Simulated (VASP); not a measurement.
# ScB2 (Fd-3m) in VASP: single point with r2SCAN

Aim: the single point of ScB2 with r2SCAN.

Program: VASP 6.6.1. These are calculated values, not measurements. Logs are shortened: lines on timing, memory, paths and dates and some standing lists are left out, and cuts for length are marked.

## (1) The cell of the first run

The structure is cubic, space group Fd-3m (No. 227). Conventional cell: a = 6.126 Å, b = 6.126 Å, c = 6.126 Å, α = 90.00°, β = 90.00°, γ = 90.00°. Within 3.4 Å of Sc (site symmetry -43m) lie 12 B at 2.54 Å and 4 Sc at 2.65 Å. Within 2.9 Å of B (site symmetry -3m) lie 6 B at 2.17 Å and 6 Sc at 2.54 Å.

## (2) Single point, r2SCAN

POSCAR reads:

```
ScB2
1.0
    0.0000000000      3.0629900000      3.0629900000
    3.0629900000      0.0000000000      3.0629900000
    3.0629900000      3.0629900000      0.0000000000
Sc B
2 4
Direct
    0.2500000000      0.2500000000      0.2500000000
    0.0000000000      0.0000000000      0.0000000000
    0.6250000000      0.6250000000      0.6250000000
    0.1250000000      0.6250000000      0.6250000000
    0.6250000000      0.1250000000      0.6250000000
    0.6250000000      0.6250000000      0.1250000000
```

INCAR.step1 reads:

```
SYSTEM = ScB2
PREC     = Accurate       ! precision mode
ENCUT    = 520            ! plane-wave cutoff, eV
ISMEAR   = 0              ! smearing method
SIGMA    = 0.1            ! smearing width, eV
LREAL    = .False.        ! projectors in reciprocal space
LASPH    = .True.         ! aspherical terms in the spheres
NELM     = 80             ! most SCF steps
NBANDS   = 26             ! bands
GGA      = PE             ! functional
ALGO     = Normal         ! electronic algorithm
EDIFF    = 1E-4           ! SCF threshold, eV
LWAVE    = .True.         ! write WAVECAR
LCHARG   = .False.        ! write CHGCAR
```

INCAR.step2 reads:

```
SYSTEM = ScB2
PREC     = Accurate       ! precision mode
ENCUT    = 520            ! plane-wave cutoff, eV
EDIFF    = 1E-7           ! SCF threshold, eV
ISMEAR   = 0              ! smearing method
SIGMA    = 0.1            ! smearing width, eV
LREAL    = .False.        ! projectors in reciprocal space
LASPH    = .True.         ! aspherical terms in the spheres
NELM     = 80             ! most SCF steps
ALGO     = Normal         ! electronic algorithm
ISIF     = 2              ! what is computed and relaxed
LWAVE    = .False.        ! write WAVECAR
LCHARG   = .False.        ! write CHGCAR
METAGGA  = R2SCAN         ! meta-GGA
LMIXTAU  = .True.       
NBANDS   = 26             ! bands
ISTART   = 1
```

KPOINTS reads:

```
Automatic mesh
0
Gamma
  7 7 7
  0 0 0
```

Potentials or basis: VASP PAW PBE potentials, release 64 (Sc_sv, B).

Run with:

```bash
> cat potpaw_PBE.64/Sc_sv/POTCAR potpaw_PBE.64/B/POTCAR > POTCAR
> cp INCAR.step1 INCAR
> mpirun -np 1 vasp_std > vasp.out
> cp INCAR.step2 INCAR
> mpirun -np 1 vasp_std > vasp.out
```

OUTCAR:

```text
SYSTEM = ScB2
   PREC = Accurate
   ENCUT = 520
   EDIFF = 1E-7
   ISMEAR = 0
   LREAL = .False.
   LASPH = .True.
   NELM = 80
   ISIF = 2
   METAGGA = R2SCAN
   ISTART = 1

 ion  position               nearest neighbor table
   1  0.250  0.250  0.250-   4 2.54   5 2.54   4 2.54   6 2.54   5 2.54   6 2.54   3 2.54   3 2.54
                             3 2.54   4 2.54   5 2.54   6 2.54   2 2.65   2 2.65   2 2.65   2 2.65
   2  0.000  0.000  0.000-   5 2.54   6 2.54   4 2.54   6 2.54   4 2.54   5 2.54   3 2.54   3 2.54
                             3 2.54   4 2.54   5 2.54   6 2.54   1 2.65   1 2.65   1 2.65   1 2.65
   3  0.625  0.625  0.625-   4 2.17   5 2.17   6 2.17   6 2.17   5 2.17   4 2.17   2 2.54   1 2.54
                             2 2.54   1 2.54   2 2.54   1 2.54
   4  0.125  0.625  0.625-   3 2.17   6 2.17   5 2.17   3 2.17   5 2.17   6 2.17   1 2.54   2 2.54
                             1 2.54   2 2.54   1 2.54   2 2.54
   5  0.625  0.125  0.625-   3 2.17   6 2.17   3 2.17   4 2.17   6 2.17   4 2.17   2 2.54   1 2.54
                             2 2.54   1 2.54   1 2.54   2 2.54
   6  0.625  0.625  0.125-   3 2.17   3 2.17   4 2.17   5 2.17   5 2.17   4 2.17   2 2.54   1 2.54
                             2 2.54   1 2.54   1 2.54   2 2.54

  LATTYP: Found a face centered cubic cell.
 ALAT       =     6.1259800000

  Lattice vectors:

 A1 = (   0.0000000000,   3.0629900000,   3.0629900000)
 A2 = (   3.0629900000,   0.0000000000,   3.0629900000)
 A3 = (   3.0629900000,   3.0629900000,   0.0000000000)

Analysis of symmetry for initial positions (statically):
=====================================================================
 Subroutine PRICEL returns:
 Original cell was already a primitive cell.

 Routine SETGRP: Setting up the symmetry group for a
 face centered cubic supercell.

 Subroutine GETGRP returns: Found 48 space group operations
 (whereof 24 operations were pure point group operations)
 out of a pool of 48 trial point group operations.

The static configuration has the point symmetry T_d .
 The point group associated with its full space group is O_h .

Analysis of symmetry for dynamics (positions and initial velocities):
=====================================================================
 Subroutine PRICEL returns:
 Original cell was already a primitive cell.

 Routine SETGRP: Setting up the symmetry group for a
 face centered cubic supercell.

 Subroutine GETGRP returns: Found 48 space group operations
 (whereof 24 operations were pure point group operations)
 out of a pool of 48 trial point group operations.

The dynamic configuration has the point symmetry T_d .
 The point group associated with its full space group is O_h .

 Subroutine INISYM returns: Found 48 space group operations
 (whereof 24 operations are pure point group operations),
 and found     1 'primitive' translations

----------------------------------------------------------------------------------------

                                     Primitive cell

  volume of cell :      57.4734

  direct lattice vectors                    reciprocal lattice vectors
     0.000000000  3.062990000  3.062990000    -0.163239188  0.163239188  0.163239188
     3.062990000  0.000000000  3.062990000     0.163239188 -0.163239188  0.163239188
     3.062990000  3.062990000  0.000000000     0.163239188  0.163239188 -0.163239188

  length of vectors
     4.331721999  4.331721999  4.331721999     0.282738567  0.282738567  0.282738567

  position of ions in fractional coordinates (direct lattice)
     0.250000000  0.250000000  0.250000000
     0.000000000  0.000000000  0.000000000
     0.625000000  0.625000000  0.625000000
     0.125000000  0.625000000  0.625000000
     0.625000000  0.125000000  0.625000000
     0.625000000  0.625000000  0.125000000

  ion indices of the primitive-cell ions
   primitive index   ion index
                 1           1
                 2           2
                 3           3
                 4           4
                 5           5
                 6           6

----------------------------------------------------------------------------------------

 KPOINTS: Automatic mesh

Automatic generation of k-mesh.
 Grid dimensions read from file:
 generate k-points for:    7    7    7

 Generating k-lattice:

  Cartesian coordinates                     Fractional coordinates (reciprocal lattice)
    -0.023319884  0.023319884  0.023319884     0.142857143  0.000000000  0.000000000
     0.023319884 -0.023319884  0.023319884     0.000000000  0.142857143  0.000000000
     0.023319884  0.023319884 -0.023319884     0.000000000  0.000000000  0.142857143

  Length of vectors
     0.040391224  0.040391224  0.040391224

  Shift w.r.t. Gamma in fractional coordinates (k-lattice)
     0.000000000  0.000000000  0.000000000

 Subroutine IBZKPT returns following result:
 ===========================================

 Found     20 irreducible k-points:

 Following reciprocal coordinates:
            Coordinates               Weight
  0.000000  0.000000  0.000000      1.000000
  0.142857  0.000000  0.000000      8.000000
  0.285714  0.000000  0.000000      8.000000
  0.428571  0.000000  0.000000      8.000000
  0.142857  0.142857  0.000000      6.000000
  0.285714  0.142857  0.000000     24.000000
[... 12 lines left out ...]
 -0.428571  0.428571  0.142857     24.000000
 -0.285714  0.428571  0.142857     24.000000
   k-points           NKPTS =     20   k-points in BZ     NKDIM =     20   number of bands    NBANDS=     26
   number of dos      NEDOS =    301   number of ions     NIONS =      6
   total plane-waves  NPLWV =  32768
   dimension x,y,z NGX =    32 NGY =   32 NGZ =   32
   dimension x,y,z NGXF=    64 NGYF=   64 NGZF=   64
   ions per type =               2   4
   NGX,Y,Z   is equivalent  to a cutoff of  12.28, 12.28, 12.28 a.u.
   NGXF,Y,Z  is equivalent  to a cutoff of  24.56, 24.56, 24.56 a.u.
 SYSTEM =  ScB2
   PREC   = accura    normal or accurate (medium, high low for compatibility)
   ISTART =      1    job   : 0-new  1-cont  2-samecut
   ICHARG =      0    charge: 1-file 2-atom 10-const
   ISPIN  =      1    spin polarized calculation?
   LNONCOLLINEAR =      F non collinear calculations
   LSORBIT =      F    spin-orbit coupling
   LASPH  =      T    aspherical Exc in radial PAW
   ENCUT  =  520.0 eV  38.22 Ry    6.18 a.u.   8.05  8.05  8.05*2*pi/ulx,y,z
   NELM   =     80;   NELMIN=  2; NELMDL=  0     # of ELM steps
   EDIFF  = 0.1E-06   stopping-criterion for ELM
   LREAL  =      F    real-space projection
   EDIFFG = 0.1E-05   stopping-criterion for IOM
   NSW    =      0    number of steps for IOM
   IBRION =     -1    ionic relax: 0-MD 1-quasi-New 2-CG
   NFREE  =      0    steps in history (QN), initial steepest desc. (CG)
   ISIF   =      2    stress and relaxation
   ISYM   =      2    0-nonsym 1-usesym 2-fastsym
   POTIM  = 0.5000    time-step for ionic-motion
   TEBEG  =    0.0;   TEEND  =   0.0 temperature during run
   PSTRESS=    0.0 pullay stress
   NELECT =      34.0000    total number of electrons
   NUPDOWN=      -1.0000    fix difference up-down
   EMIN   =  10.00;   EMAX   =-10.00  energy-range for DOS
   EFERMI =   0.00;   METHOD = LEGACY
   ISMEAR =     0;   SIGMA  =   0.10  broadening in eV -4-tet -1-fermi 0-gaus
   EFERMI_NEDOS =   21; number of points for ismear=-14 and -15
   IALGO  =     38    algorithm
   IMIX   =      4    mixing-type and parameters
     AMIX     =   0.40;   BMIX     =  1.00
     AMIX_MAG =   1.60;   BMIX_MAG =  1.00
  volume/ion in A,a.u.               =       9.58        64.64
  Fermi-wavevector in a.u.,A,eV,Ry     =   1.374292  2.597035 25.697016  1.888677
  Thomas-Fermi vector in A             =   2.499731
   LORBIT       =      0    0 simple, 1 ext, 2 COOP (PROOUT), +10 PAW based schemes
   METAGGA = R2SCAN    functional components
   LHFCALC =     F    Hartree Fock is set to
   AEXX    =    0.0000 exact exchange contribution
   IVDW    =     0    specifies the selected vdW correction
   LEPSILON=     F    determine dielectric tensor
   LRPA    =     F    only Hartree local field effects (RPA)
 non-spin polarized calculation
 Gauss-broadening in eV      SIGMA  =   0.10
  energy-cutoff  :      520.00
  volume of cell :       57.47
 maximum number of plane-waves:      1564
   NGX = 17   NGY = 17   NGZ = 17

 number of electron      33.9999993 magnetization

 Free energy of the ion-electron system (eV)
  ---------------------------------------------------
  ext. energy  EPLUGINS =         0.00000000
  ---------------------------------------------------
  free energy    TOTEN  =       -51.68165202 eV

  energy without entropy =      -51.66919749  energy(sigma->0) =      -51.67542476

 E-fermi :   7.0992     XC(G=0): -13.1625

 val. band max:        7.0708486044   @ k =  -0.4286   0.4286   0.1429
 cond. band min:       7.1135615808   @ k =  -0.4286   0.4286   0.0000
 fundamental gap:      0.0427129764
 Fermi energy:         7.0992474757

 k-point     1 :       0.0000    0.0000    0.0000
  band No.  band energies     occupation
      1     -43.3523      2.00000
      2     -42.9238      2.00000
      3     -21.2910      2.00000
      4     -21.2910      2.00000
      5     -21.2910      2.00000
      6     -20.6751      2.00000
[... 18 lines left out ...]
     25      14.2984      0.00000
     26      14.2984      0.00000

 k-point     2 :       0.1429    0.0000    0.0000
  band No.  band energies     occupation
      1     -43.3367      2.00000
      2     -42.9397      2.00000
      3     -21.3145      2.00000
      4     -21.3145      2.00000
      5     -21.3092      2.00000
      6     -20.6698      2.00000
[... 18 lines left out ...]
     25      13.4067      0.00000
     26      13.7204      0.00000

 k-point     3 :       0.2857    0.0000    0.0000
  band No.  band energies     occupation
      1     -43.2960      2.00000
      2     -42.9807      2.00000
      3     -21.3620      2.00000
      4     -21.3619      2.00000
      5     -21.3520      2.00000
      6     -20.6549      2.00000
[... 18 lines left out ...]
     25      12.7868      0.00000
     26      12.7868      0.00000

 k-point     4 :       0.4286    0.0000    0.0000
  band No.  band energies     occupation
      1     -43.2533      2.00000
      2     -43.0238      2.00000
      3     -21.3961      2.00000
      4     -21.3961      2.00000
      5     -21.3880      2.00000
      6     -20.6404      2.00000
[... 18 lines left out ...]
     25      12.5520      0.00000
     26      12.5520      0.00000
[... 380 lines left out ...]
      1     -43.2143      2.00000
      2     -43.0629      2.00000
      3     -21.5248      2.00000
      4     -21.4521      2.00000
      5     -21.1817      2.00000
      6     -20.8193      2.00000
[... 18 lines left out ...]
     25      12.8334      0.00000
     26      13.1321      0.00000

 k-point    19 :      -0.4286    0.4286    0.1429
  band No.  band energies     occupation
      1     -43.1816      2.00000
      2     -43.0957      2.00000
      3     -21.5223      2.00000
      4     -21.5009      2.00000
      5     -21.0839      2.00000
      6     -20.9312      2.00000
[... 18 lines left out ...]
     25      12.9750      0.00000
     26      13.1421      0.00000

 k-point    20 :      -0.2857    0.4286    0.1429
  band No.  band energies     occupation
      1     -43.1684      2.00000
      2     -43.1090      2.00000
      3     -21.5419      2.00000
      4     -21.4937      2.00000
      5     -21.0810      2.00000
      6     -20.9225      2.00000
[... 18 lines left out ...]
     25      12.7195      0.00000
     26      13.0763      0.00000

------------------------ aborting loop because EDIFF is reached ----------------------------------------

  FORCE on cell =-STRESS in cart. coord.  units (eV):
  Direction    XX          YY          ZZ          XY          YZ          ZX
  --------------------------------------------------------------------------------------
  -------------------------------------------------------------------------------------
  Total       -0.0119991     -0.0119991     -0.0119991      0.0000000      0.0000000     -0.0000000
  in kB       -0.3344982     -0.3344982     -0.3344982      0.0000000      0.0000000     -0.0000000
  external PRESSURE =      -0.3344982 kB  Pullay stress =       0.0000000 kB

 VOLUME and BASIS-vectors are now :
 -----------------------------------------------------------------------------
  energy-cutoff  :      520.00
  volume of cell :       57.47
      direct lattice vectors                 reciprocal lattice vectors
     0.000000000  3.062990000  3.062990000    -0.163239188  0.163239188  0.163239188
     3.062990000  0.000000000  3.062990000     0.163239188 -0.163239188  0.163239188
     3.062990000  3.062990000  0.000000000     0.163239188  0.163239188 -0.163239188

 POSITION                                       TOTAL-FORCE (eV/Angst)
 -----------------------------------------------------------------------------------
      1.53150      1.53150      1.53150         0.000000      0.000000      0.000000
      0.00000      0.00000      0.00000        -0.000000     -0.000000     -0.000000
      3.82874      3.82874      3.82874        -0.000000      0.000000      0.000000
      3.82874      2.29724      2.29724        -0.000000      0.000000      0.000000
      2.29724      3.82874      2.29724        -0.000000      0.000000      0.000000
      2.29724      2.29724      3.82874        -0.000000      0.000000      0.000000
 -----------------------------------------------------------------------------------
    total drift:                               -0.000000     -0.000000      0.000000

  FREE ENERGIE OF THE ION-ELECTRON SYSTEM (eV)
  ---------------------------------------------------
  free  energy   TOTEN  =       -51.6816520221 eV

  energy  without entropy=      -51.6691974944  energy(sigma->0) =      -51.67542476
```

It took 70 s on 1 thread of Intel Xeon Platinum 8559C (Emerald Rapids), shared host; peak memory 0.19 GiB.

Results:

- Free energy: -51.6817 eV
- Pressure: 0.0 GPa
- Band gap on the k mesh: zero (bands 17 and 18 overlap by 4.02 eV)

Caveat: the PAW data sets were made with another functional, which shifts forces and pressure a little.
